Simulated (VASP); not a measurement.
# Ta2Se (P4/nmm) in VASP: single point with r2SCAN

Aim: the single point of Ta2Se with r2SCAN.

Program: VASP 6.6.1. These are calculated values, not measurements. Logs are shortened: lines on timing, memory, paths and dates and some standing lists are left out, and cuts for length are marked.

**1. The cell of the first run**

Symmetry: P4/nmm, No. 129, tetragonal system. Conventional cell: a = 3.377 Å, b = 3.377 Å, c = 10.243 Å, α = 90.00°, β = 90.00°, γ = 90.00°. Within 3.5 Å of Ta (site symmetry 4mm) lie 4 Se at 2.68 Å and 9 Ta at 2.89 to 3.38 Å. Within 3.7 Å of Ta (site symmetry 4mm) lie 13 Ta at 2.83 to 3.38 Å and 1 Se at 2.84 Å. Se (site symmetry 4mm) has 5 Ta at 2.68 to 2.84 Å and 4 Se at 3.38 Å within 3.5 Å.

**2. Single point, r2SCAN**

Contents of POSCAR:

```
Ta2Se
1.0
    3.3773460632      0.0000000000      0.0000000000
    0.0000000000      3.3773460632      0.0000000000
    0.0000000000      0.0000000000     10.2431225306
Ta Se
4 2
Direct
    0.5000000000      0.0000000000      0.7667404355
    0.0000000000      0.5000000000      0.2332595645
    0.5000000000      0.0000000000      0.0744115604
    0.0000000000      0.5000000000      0.9255884396
    0.5000000000      0.0000000000      0.3519426589
    0.0000000000      0.5000000000      0.6480573411
```

Contents of INCAR.step1:

```
SYSTEM = Ta2Se
PREC = Accurate ; ENCUT = 520
ISMEAR = 0 ; SIGMA = 0.1
LREAL = .FALSE. ; LASPH = .TRUE.
NELM = 100 ; NBANDS = 37
GGA = PE ; ALGO = Normal
EDIFF = 1E-4 ; LWAVE = .TRUE.
LCHARG = .FALSE.
```

Contents of INCAR.step2:

```
SYSTEM = Ta2Se
PREC = Accurate ; ENCUT = 520
EDIFF = 1E-6 ; ISMEAR = 0
SIGMA = 0.1 ; LREAL = .FALSE.
LASPH = .TRUE. ; NELM = 100
ALGO = Normal ; ISIF = 2
LWAVE = .FALSE. ; LCHARG = .FALSE.
METAGGA = R2SCAN ; LMIXTAU = .TRUE.
NBANDS = 37 ; ISTART = 1
```

Contents of KPOINTS:

```
Automatic mesh
0
G
  10 10 4
  0 0 0
```

Potentials or basis: VASP PAW PBE potentials, release 64 (Ta_pv, Se).

On the command line:

```sh
$ cat potpaw_PBE.64/Ta_pv/POTCAR potpaw_PBE.64/Se/POTCAR > POTCAR
$ cp INCAR.step1 INCAR
$ mpirun -np 1 vasp_std > vasp.out
$ cp INCAR.step2 INCAR
$ mpirun -np 1 vasp_std > vasp.out
```

OUTCAR:

```text
SYSTEM = Ta2Se
   PREC = Accurate
   ENCUT = 520
   EDIFF = 1E-6
   ISMEAR = 0
   LREAL = .FALSE.
   LASPH = .TRUE.
   NELM = 100
   ISIF = 2
   METAGGA = R2SCAN
   ISTART = 1

 ion  position               nearest neighbor table
   1  0.500  0.000  0.767-   6 2.68   6 2.68   6 2.68   6 2.68   4 2.89   4 2.89   4 2.89   4 2.89
                             3 3.15
   2  0.000  0.500  0.233-   5 2.68   5 2.68   5 2.68   5 2.68   3 2.89   3 2.89   3 2.89   3 2.89
                             4 3.15
   3  0.500  0.000  0.074-   4 2.83   4 2.83   4 2.83   4 2.83   5 2.84   2 2.89   2 2.89   2 2.89
                             2 2.89   1 3.15
   4  0.000  0.500  0.926-   3 2.83   3 2.83   3 2.83   3 2.83   6 2.84   1 2.89   1 2.89   1 2.89
                             1 2.89   2 3.15
   5  0.500  0.000  0.352-   2 2.68   2 2.68   2 2.68   2 2.68   3 2.84
   6  0.000  0.500  0.648-   1 2.68   1 2.68   1 2.68   1 2.68   4 2.84

  LATTYP: Found a simple tetragonal cell.
 ALAT       =     3.3773460632
 C/A-ratio  =     3.0328910153

  Lattice vectors:

 A1 = (   3.3773460632,   0.0000000000,   0.0000000000)
 A2 = (   0.0000000000,   3.3773460632,   0.0000000000)
 A3 = (   0.0000000000,   0.0000000000,  10.2431225306)

Analysis of symmetry for initial positions (statically):
=====================================================================
 Subroutine PRICEL returns:
 Original cell was already a primitive cell.

 Routine SETGRP: Setting up the symmetry group for a
 simple tetragonal supercell.

 Subroutine GETGRP returns: Found 16 space group operations
 (whereof  8 operations were pure point group operations)
 out of a pool of 16 trial point group operations.

The static configuration has the point symmetry D_2d.
 The point group associated with its full space group is D_4h.

Analysis of symmetry for dynamics (positions and initial velocities):
=====================================================================
 Subroutine PRICEL returns:
 Original cell was already a primitive cell.

 Routine SETGRP: Setting up the symmetry group for a
 simple tetragonal supercell.

 Subroutine GETGRP returns: Found 16 space group operations
 (whereof  8 operations were pure point group operations)
 out of a pool of 16 trial point group operations.

The dynamic configuration has the point symmetry D_2d.
 The point group associated with its full space group is D_4h.

 Subroutine INISYM returns: Found 16 space group operations
 (whereof  8 operations are pure point group operations),
 and found     1 'primitive' translations

----------------------------------------------------------------------------------------

                                     Primitive cell

  volume of cell :     116.8378

  direct lattice vectors                    reciprocal lattice vectors
     3.377346063  0.000000000  0.000000000     0.296090475  0.000000000  0.000000000
     0.000000000  3.377346063  0.000000000     0.000000000  0.296090475  0.000000000
     0.000000000  0.000000000 10.243122531     0.000000000  0.000000000  0.097626480

  length of vectors
     3.377346063  3.377346063 10.243122531     0.296090475  0.296090475  0.097626480

  position of ions in fractional coordinates (direct lattice)
     0.500000000  0.000000000  0.766740435
     0.000000000  0.500000000  0.233259565
     0.500000000  0.000000000  0.074411560
     0.000000000  0.500000000  0.925588440
     0.500000000  0.000000000  0.351942659
     0.000000000  0.500000000  0.648057341

  ion indices of the primitive-cell ions
   primitive index   ion index
                 1           1
                 2           2
                 3           3
                 4           4
                 5           5
                 6           6

----------------------------------------------------------------------------------------

 KPOINTS: Automatic mesh

Automatic generation of k-mesh.
 Grid dimensions read from file:
 generate k-points for:   10   10    4

 Generating k-lattice:

  Cartesian coordinates                     Fractional coordinates (reciprocal lattice)
     0.029609047  0.000000000  0.000000000     0.100000000  0.000000000  0.000000000
     0.000000000  0.029609047  0.000000000     0.000000000  0.100000000  0.000000000
     0.000000000  0.000000000  0.024406620     0.000000000  0.000000000  0.250000000

  Length of vectors
     0.029609047  0.029609047  0.024406620

  Shift w.r.t. Gamma in fractional coordinates (k-lattice)
     0.000000000  0.000000000  0.000000000

 Subroutine IBZKPT returns following result:
 ===========================================

 Found     63 irreducible k-points:

 Following reciprocal coordinates:
            Coordinates               Weight
  0.000000  0.000000  0.000000      1.000000
  0.100000  0.000000  0.000000      4.000000
  0.200000  0.000000  0.000000      4.000000
  0.300000  0.000000  0.000000      4.000000
  0.400000  0.000000  0.000000      4.000000
  0.500000  0.000000  0.000000      2.000000
[... 16 lines left out ...]
  0.100000  0.000000  0.250000      8.000000
  0.200000  0.000000  0.250000      8.000000
 [... further k-points ...]
   k-points           NKPTS =     63   k-points in BZ     NKDIM =     63   number of bands    NBANDS=     37
   number of dos      NEDOS =    301   number of ions     NIONS =      6
   total plane-waves  NPLWV =  62720
   dimension x,y,z NGX =    28 NGY =   28 NGZ =   80
   dimension x,y,z NGXF=    56 NGYF=   56 NGZF=  160
   ions per type =               4   2
   NGX,Y,Z   is equivalent  to a cutoff of  13.78, 13.78, 12.98 a.u.
   NGXF,Y,Z  is equivalent  to a cutoff of  27.57, 27.57, 25.97 a.u.
 SYSTEM =  Ta2Se
   PREC   = accura    normal or accurate (medium, high low for compatibility)
   ISTART =      1    job   : 0-new  1-cont  2-samecut
   ICHARG =      0    charge: 1-file 2-atom 10-const
   ISPIN  =      1    spin polarized calculation?
   LNONCOLLINEAR =      F non collinear calculations
   LSORBIT =      F    spin-orbit coupling
   LASPH  =      T    aspherical Exc in radial PAW
   ENCUT  =  520.0 eV  38.22 Ry    6.18 a.u.   6.28  6.28 19.05*2*pi/ulx,y,z
   NELM   =    100;   NELMIN=  2; NELMDL=  0     # of ELM steps
   EDIFF  = 0.1E-05   stopping-criterion for ELM
   LREAL  =      F    real-space projection
   EDIFFG = 0.1E-04   stopping-criterion for IOM
   NSW    =      0    number of steps for IOM
   IBRION =     -1    ionic relax: 0-MD 1-quasi-New 2-CG
   NFREE  =      0    steps in history (QN), initial steepest desc. (CG)
   ISIF   =      2    stress and relaxation
   ISYM   =      2    0-nonsym 1-usesym 2-fastsym
   POTIM  = 0.5000    time-step for ionic-motion
   TEBEG  =    0.0;   TEEND  =   0.0 temperature during run
   PSTRESS=    0.0 pullay stress
   NELECT =      56.0000    total number of electrons
   NUPDOWN=      -1.0000    fix difference up-down
   EMIN   =  10.00;   EMAX   =-10.00  energy-range for DOS
   EFERMI =   0.00;   METHOD = LEGACY
   ISMEAR =     0;   SIGMA  =   0.10  broadening in eV -4-tet -1-fermi 0-gaus
   EFERMI_NEDOS =   21; number of points for ismear=-14 and -15
   IALGO  =     38    algorithm
   IMIX   =      4    mixing-type and parameters
     AMIX     =   0.40;   BMIX     =  1.00
     AMIX_MAG =   1.60;   BMIX_MAG =  1.00
  volume/ion in A,a.u.               =      19.47       131.41
  Fermi-wavevector in a.u.,A,eV,Ry     =   1.281179  2.421076 22.332856  1.641419
  Thomas-Fermi vector in A             =   2.413564
   LORBIT       =      0    0 simple, 1 ext, 2 COOP (PROOUT), +10 PAW based schemes
   METAGGA = R2SCAN    functional components
   LHFCALC =     F    Hartree Fock is set to
   AEXX    =    0.0000 exact exchange contribution
   IVDW    =     0    specifies the selected vdW correction
   LEPSILON=     F    determine dielectric tensor
   LRPA    =     F    only Hartree local field effects (RPA)
 non-spin polarized calculation
 Gauss-broadening in eV      SIGMA  =   0.10
  energy-cutoff  :      520.00
  volume of cell :      116.84
 maximum number of plane-waves:      3174
 NGX is ok and might be reduce to    28
   NGX = 13   NGY = 13   NGZ = 39

 number of electron      56.0000001 magnetization

 Free energy of the ion-electron system (eV)
  ---------------------------------------------------
  ext. energy  EPLUGINS =         0.00000000
  ---------------------------------------------------
  free energy    TOTEN  =      -226.06688478 eV

  energy without entropy =     -226.04870969  energy(sigma->0) =     -226.05779724

 E-fermi :   5.9554     XC(G=0): -12.3323

 val. band max:        5.9262648924   @ k =   0.3000   0.0000   0.2500
 cond. band min:       5.9586422115   @ k =   0.4000   0.1000   0.0000
 fundamental gap:      0.0323773191
 Fermi energy:         5.9553721002

 k-point     1 :       0.0000    0.0000    0.0000
  band No.  band energies     occupation
      1     -30.3683      2.00000
      2     -30.3683      2.00000
      3     -30.3501      2.00000
      4     -30.3501      2.00000
      5     -30.3058      2.00000
      6     -30.2566      2.00000
[... 29 lines left out ...]
     36       8.4415      0.00000
     37       8.5632      0.00000

 k-point     2 :       0.1000    0.0000    0.0000
  band No.  band energies     occupation
      1     -30.3870      2.00000
      2     -30.3787      2.00000
      3     -30.3622      2.00000
      4     -30.3459      2.00000
      5     -30.3119      2.00000
      6     -30.2563      2.00000
[... 29 lines left out ...]
     36       8.7224      0.00000
     37       8.9388      0.00000

 k-point     3 :       0.2000    0.0000    0.0000
  band No.  band energies     occupation
      1     -30.4480      2.00000
      2     -30.4364      2.00000
      3     -30.3463      2.00000
      4     -30.3347      2.00000
      5     -30.3277      2.00000
      6     -30.2587      2.00000
[... 29 lines left out ...]
     36       8.6962      0.00000
     37       9.2885      0.00000
[... 761 lines left out ...]
 k-point    23 :       0.1000    0.0000    0.2500
  band No.  band energies     occupation
      1     -30.3869      2.00000
      2     -30.3787      2.00000
      3     -30.3622      2.00000
      4     -30.3458      2.00000
      5     -30.3120      2.00000
      6     -30.2562      2.00000
[... 29 lines left out ...]
     36       8.5810      0.00000
     37       9.0684      0.00000

 k-point    24 :       0.2000    0.0000    0.2500
  band No.  band energies     occupation
      1     -30.4480      2.00000
      2     -30.4364      2.00000
      3     -30.3462      2.00000
      4     -30.3347      2.00000
      5     -30.3277      2.00000
      6     -30.2586      2.00000
[... 29 lines left out ...]
     36       8.7793      0.00000
     37       9.2801      0.00000

 [... further k-points ...]
[... 5 lines left out ...]
  --------------------------------------------------------------------------------------
  -------------------------------------------------------------------------------------
  Total        0.3463116      0.3463116      0.3614865      0.0000000      0.0000000      0.0000000
  in kB        4.7489118      4.7489118      4.9570028      0.0000000      0.0000000      0.0000000
  external PRESSURE =       4.8182754 kB  Pullay stress =       0.0000000 kB

 VOLUME and BASIS-vectors are now :
 -----------------------------------------------------------------------------
  energy-cutoff  :      520.00
  volume of cell :      116.84
      direct lattice vectors                 reciprocal lattice vectors
     3.377346063  0.000000000  0.000000000     0.296090475  0.000000000  0.000000000
     0.000000000  3.377346063  0.000000000     0.000000000  0.296090475  0.000000000
     0.000000000  0.000000000 10.243122531     0.000000000  0.000000000  0.097626480

 POSITION                                       TOTAL-FORCE (eV/Angst)
 -----------------------------------------------------------------------------------
      1.68867      0.00000      7.85382         0.000000      0.000000     -0.002607
      0.00000      1.68867      2.38931        -0.000000      0.000000      0.002607
      1.68867      0.00000      0.76221         0.000000      0.000000     -0.000748
      0.00000      1.68867      9.48092        -0.000000      0.000000      0.000748
      1.68867      0.00000      3.60499         0.000000     -0.000000      0.045551
      0.00000      1.68867      6.63813        -0.000000      0.000000     -0.045551
 -----------------------------------------------------------------------------------
    total drift:                                0.000000      0.000000      0.000000

  FREE ENERGIE OF THE ION-ELECTRON SYSTEM (eV)
  ---------------------------------------------------
  free  energy   TOTEN  =      -226.0668847812 eV

  energy  without entropy=     -226.0487096899  energy(sigma->0) =     -226.05779724
```

Wall time 6.6 min (1 thread of Intel Xeon 6975P-C (Granite Rapids), shared host); peak memory 0.4 GiB.

Results:

- Free energy: -226.0669 eV
- Pressure: 0.5 GPa
- Largest force: 0.046 eV/Å
- Band gap on the k mesh: zero (bands 28 and 29 overlap by 0.30 eV)

Forces in eV/Å, atoms in the order of the input:
```
Ta   0.000  0.000 -0.003
Ta   0.000  0.000  0.003
Ta   0.000  0.000 -0.001
Ta   0.000  0.000  0.001
Se   0.000  0.000  0.046
Se   0.000  0.000 -0.046
```

Caveat: the PAW data sets were made with another functional, which shifts forces and pressure a little; spin-orbit coupling is left out, which moves the levels of the heavy elements.
